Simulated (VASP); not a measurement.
# BaAu2 (P6/mmm) in VASP: a series of runs, part 2 of 2

VASP 6.6.1.

## (3) Relaxation of volume and atoms at fixed shape, PBEsol

This run uses another cell than the first one, of 27.44 Å³/atom, 1.012 times its volume.

Contents of INCAR:

```
SYSTEM = BaAu2
PREC = Accurate
ENCUT = 600
EDIFF = 1E-6
ISMEAR = -1
SIGMA = 0.1
LREAL = .FALSE.
LASPH = .TRUE.
NELM = 100
ALGO = Normal
ISIF = 8
LWAVE = .FALSE.
LCHARG = .FALSE.
GGA = PS
IBRION = 2
NSW = 80
EDIFFG = -0.01
```

Contents of KPOINTS:

```
Automatic mesh
0
G
  6 6 6
  0 0 0
```

Contents of POSCAR:

```
BaAu2
1.0
    4.8040000000      0.0000000000      0.0000000000
   -2.4020000000      4.1603900000      0.0000000000
    0.0000000000      0.0000000000      4.1190000000
Ba Au
1 2
Direct
    0.0000000000      0.0000000000      0.0000000000
    0.3333333333      0.6666666667      0.5000000000
    0.6666666667      0.3333333333      0.5000000000
```

Potentials or basis: VASP PAW PBE potentials, release 64 (Ba_sv, Au).

Run with:

```
$ cat potpaw_PBE.64/Ba_sv/POTCAR potpaw_PBE.64/Au/POTCAR > POTCAR
$ mpirun -np 1 vasp_std > vasp.out
```

OUTCAR:

```text
SYSTEM = BaAu2
   PREC = Accurate
   ENCUT = 600
   EDIFF = 1E-6
   ISMEAR = -1
   LREAL = .FALSE.
   LASPH = .TRUE.
   NELM = 100
   ISIF = 8
   GGA = PS
   IBRION = 2
   NSW = 80
   EDIFFG = -0.01

 ion  position               nearest neighbor table
   1  0.000  0.000  0.000-   2 3.45   3 3.45   2 3.45   3 3.45   3 3.45   3 3.45   2 3.45   2 3.45
                             3 3.45   3 3.45   2 3.45   2 3.45
   2  0.333  0.667  0.500-   3 2.77   3 2.77   3 2.77   1 3.45   1 3.45   1 3.45   1 3.45   1 3.45
                             1 3.45
   3  0.667  0.333  0.500-   2 2.77   2 2.77   2 2.77   1 3.45   1 3.45   1 3.45   1 3.45   1 3.45
                             1 3.45

  LATTYP: Found a hexagonal cell.
 ALAT       =     4.8040000000
 C/A-ratio  =     0.8574104913

  Lattice vectors:

 A1 = (   4.8040000000,   0.0000000000,   0.0000000000)
 A2 = (  -2.4020000000,   4.1603900000,   0.0000000000)
 A3 = (   0.0000000000,   0.0000000000,   4.1190000000)

Analysis of symmetry for initial positions (statically):
=====================================================================
 Subroutine PRICEL returns:
 Original cell was already a primitive cell.

 Routine SETGRP: Setting up the symmetry group for a
 hexagonal supercell.

 Subroutine GETGRP returns: Found 24 space group operations
 (whereof 24 operations were pure point group operations)
 out of a pool of 24 trial point group operations.

The static configuration has the point symmetry D_6h.

Analysis of symmetry for dynamics (positions and initial velocities):
=====================================================================
 Subroutine PRICEL returns:
 Original cell was already a primitive cell.

 Routine SETGRP: Setting up the symmetry group for a
 hexagonal supercell.

 Subroutine GETGRP returns: Found 24 space group operations
 (whereof 24 operations were pure point group operations)
 out of a pool of 24 trial point group operations.

The dynamic configuration has the point symmetry D_6h.

 Subroutine INISYM returns: Found 24 space group operations
 (whereof 24 operations are pure point group operations),
 and found     1 'primitive' translations

----------------------------------------------------------------------------------------

                                     Primitive cell

  volume of cell :      82.3244

  direct lattice vectors                    reciprocal lattice vectors
     4.804000000  0.000000000  0.000000000     0.208159867  0.120181041  0.000000000
    -2.402000000  4.160390000  0.000000000     0.000000000  0.240362081  0.000000000
     0.000000000  0.000000000  4.119000000     0.000000000  0.000000000  0.242777373

  length of vectors
     4.804000000  4.804003430  4.119000000     0.240362253  0.240362081  0.242777373

  position of ions in fractional coordinates (direct lattice)
     0.000000000  0.000000000  0.000000000
     0.333333333  0.666666667  0.500000000
     0.666666667  0.333333333  0.500000000

  ion indices of the primitive-cell ions
   primitive index   ion index
                 1           1
                 2           2
                 3           3

----------------------------------------------------------------------------------------
[... 28 lines left out ...]
  0.166667  0.000000  0.000000      6.000000
  0.333333 -0.000000  0.000000      6.000000
  0.500000  0.000000  0.000000      3.000000
  0.166667  0.166667  0.000000      6.000000
  0.333333  0.166667  0.000000     12.000000
[... 16 lines left out ...]
  0.166667  0.000000  0.500000      6.000000
  0.333333 -0.000000  0.500000      6.000000
 [... further k-points ...]
   k-points           NKPTS =     28   k-points in BZ     NKDIM =     28   number of bands    NBANDS=     20
   number of dos      NEDOS =    301   number of ions     NIONS =      3
   total plane-waves  NPLWV =  57600
   dimension x,y,z NGX =    40 NGY =   40 NGZ =   36
   dimension x,y,z NGXF=    80 NGYF=   80 NGZF=   72
   ions per type =               1   2
   NGX,Y,Z   is equivalent  to a cutoff of  13.84, 13.84, 14.53 a.u.
   NGXF,Y,Z  is equivalent  to a cutoff of  27.68, 27.68, 29.06 a.u.
 SYSTEM =  BaAu2
   PREC   = accura    normal or accurate (medium, high low for compatibility)
   ISTART =      0    job   : 0-new  1-cont  2-samecut
   ICHARG =      2    charge: 1-file 2-atom 10-const
   ISPIN  =      1    spin polarized calculation?
   LNONCOLLINEAR =      F non collinear calculations
   LSORBIT =      F    spin-orbit coupling
   LASPH  =      T    aspherical Exc in radial PAW
   ENCUT  =  600.0 eV  44.10 Ry    6.64 a.u.   9.59  9.59  8.23*2*pi/ulx,y,z
   NELM   =    100;   NELMIN=  2; NELMDL= -5     # of ELM steps
   EDIFF  = 0.1E-05   stopping-criterion for ELM
   LREAL  =      F    real-space projection
   EDIFFG = -.1E-01   stopping-criterion for IOM
   NSW    =     80    number of steps for IOM
   IBRION =      2    ionic relax: 0-MD 1-quasi-New 2-CG
   NFREE  =      1    steps in history (QN), initial steepest desc. (CG)
   ISIF   =      8    stress and relaxation
   ISYM   =      2    0-nonsym 1-usesym 2-fastsym
   POTIM  = 0.5000    time-step for ionic-motion
   TEBEG  =    0.0;   TEEND  =   0.0 temperature during run
   PSTRESS=    0.0 pullay stress
   NELECT =      32.0000    total number of electrons
   NUPDOWN=      -1.0000    fix difference up-down
   EMIN   =  10.00;   EMAX   =-10.00  energy-range for DOS
   EFERMI =   0.00;   METHOD = LEGACY
   ISMEAR =    -1;   SIGMA  =   0.10  broadening in eV -4-tet -1-fermi 0-gaus
   EFERMI_NEDOS =   21; number of points for ismear=-14 and -15
   IALGO  =     38    algorithm
   IMIX   =      4    mixing-type and parameters
     AMIX     =   0.40;   BMIX     =  1.00
     AMIX_MAG =   1.60;   BMIX_MAG =  1.00
  volume/ion in A,a.u.               =      27.44       185.18
  Fermi-wavevector in a.u.,A,eV,Ry     =   1.194763  2.257775 19.421764  1.427459
  Thomas-Fermi vector in A             =   2.330745
   LORBIT       =      0    0 simple, 1 ext, 2 COOP (PROOUT), +10 PAW based schemes
   GGA     = PS    functional components
   LHFCALC =     F    Hartree Fock is set to
   AEXX    =    0.0000 exact exchange contribution
   IVDW    =     0    specifies the selected vdW correction
   LEPSILON=     F    determine dielectric tensor
   LRPA    =     F    only Hartree local field effects (RPA)
 conjugate gradient relaxation of ions
 non-spin polarized calculation
  energy-cutoff  :      600.00
  volume of cell :       82.32
 maximum number of plane-waves:      2801
 NGX is ok and might be reduce to    40
   NGX = 19   NGY = 19   NGZ = 17

--------------------------------------- Ionic step        1  -------------------------------------------

 number of electron      32.0000000 magnetization

 Free energy of the ion-electron system (eV)
  ---------------------------------------------------
  ext. energy  EPLUGINS =         0.00000000
  ---------------------------------------------------
  free energy    TOTEN  =       -11.97462562 eV

  energy without entropy =      -11.94306475  energy(sigma->0) =      -11.95884518

------------------------ aborting loop because EDIFF is reached ----------------------------------------

  FORCE on cell =-STRESS in cart. coord.  units (eV):
  Direction    XX          YY          ZZ          XY          YZ          ZX
  --------------------------------------------------------------------------------------
  -------------------------------------------------------------------------------------
  Total       -0.3412369     -0.3412376      0.3388912      0.0000000     -0.0000000      0.0000000
  in kB       -6.6410658     -6.6410784      6.5954146      0.0000000     -0.0000000      0.0000000
  external PRESSURE =      -2.2289098 kB  Pullay stress =       0.0000000 kB
[... 61 lines left out ...]
--------------------------------------- Ionic step        3  -------------------------------------------

 number of electron      32.0000000 magnetization

 Free energy of the ion-electron system (eV)
  ---------------------------------------------------
  ext. energy  EPLUGINS =         0.00000000
  ---------------------------------------------------
  free energy    TOTEN  =       -11.97485867 eV

  energy without entropy =      -11.94337520  energy(sigma->0) =      -11.95911693

 E-fermi :   5.0671     XC(G=0): -10.3195

 val. band max:        5.0474613665   @ k =   0.5000   0.0000   0.5000
 cond. band min:       5.1649733145   @ k =   0.1667   0.0000   0.0000
 fundamental gap:      0.1175119480
 Fermi energy:         5.0670525865

 k-point     1 :       0.0000    0.0000    0.0000
  band No.  band energies     occupation
      1     -22.8138      2.00000
      2      -8.0145      2.00000
      3      -8.0145      2.00000
      4      -7.8443      2.00000
      5      -1.8890      2.00000
      6       0.0481      2.00000
[... 541 lines left out ...]
     19       6.5684      0.00000
     20       9.6972      0.00000

 [... further k-points ...]
[... 5 lines left out ...]
  --------------------------------------------------------------------------------------
  -------------------------------------------------------------------------------------
  Total       -0.2037541     -0.2037545      0.4194674      0.0000000      0.0000000     -0.0000000
  in kB       -3.9810541     -3.9810617      8.1957731      0.0000000      0.0000000     -0.0000000
  external PRESSURE =       0.0778858 kB  Pullay stress =       0.0000000 kB
[... 18 lines left out ...]
  FREE ENERGIE OF THE ION-ELECTRON SYSTEM (eV)
  ---------------------------------------------------
  free  energy   TOTEN  =       -11.9748586683 eV

  energy  without entropy=      -11.9433751985  energy(sigma->0) =      -11.95911693

 reached required accuracy - stopping structural energy minimisation
```

Wall time 48 s (1 thread of Intel Xeon Platinum 8559C (Emerald Rapids), shared host); peak memory 0.26 GiB.

Results:

| Property | Result |
| --- | --- |
| Free energy | -11.9749 eV |
| Relaxed volume | 27.33 Å³/atom |
| Relaxed cell | a = 4.798 Å, b = 4.798 Å, c = 4.114 Å, α = 90.00°, β = 90.00°, γ = 120.00° |
| Space group after relaxing (to 0.05 Å) | P6/mmm (No. 191) |
| Energy gained by relaxing | 0.1 meV/atom |
| Ionic steps | 3 |
| Pressure after relaxing | 0.0 GPa |
| Band gap on the k mesh | zero (band 16 reaches 6.45 eV, above the bottom of band 17 at 3.99 eV) |

The path:
```csv
step,energy change (eV),largest force (eV/Å),pressure (GPa),volume (Å³)
1,0.0000,0.0000,-0.22,82.32
2,-0.0002,0.0000,0.10,81.87
3,-0.0002,0.0000,0.01,82.00
```

Final structure:
```
Ba Au
1.0
     4.79770    0.00000    0.00000
    -2.39885    4.15493    0.00000
     0.00000    0.00000    4.11360
Ba Au
1 2
Cartesian
  0.0000 0.0000 0.0000
  0.0000 2.7700 2.0568
  2.3989 1.3850 2.0568
```

Caveat: the PAW data sets were made with another functional, which shifts forces and pressure a little; spin-orbit coupling is left out, which moves the levels of the heavy elements.
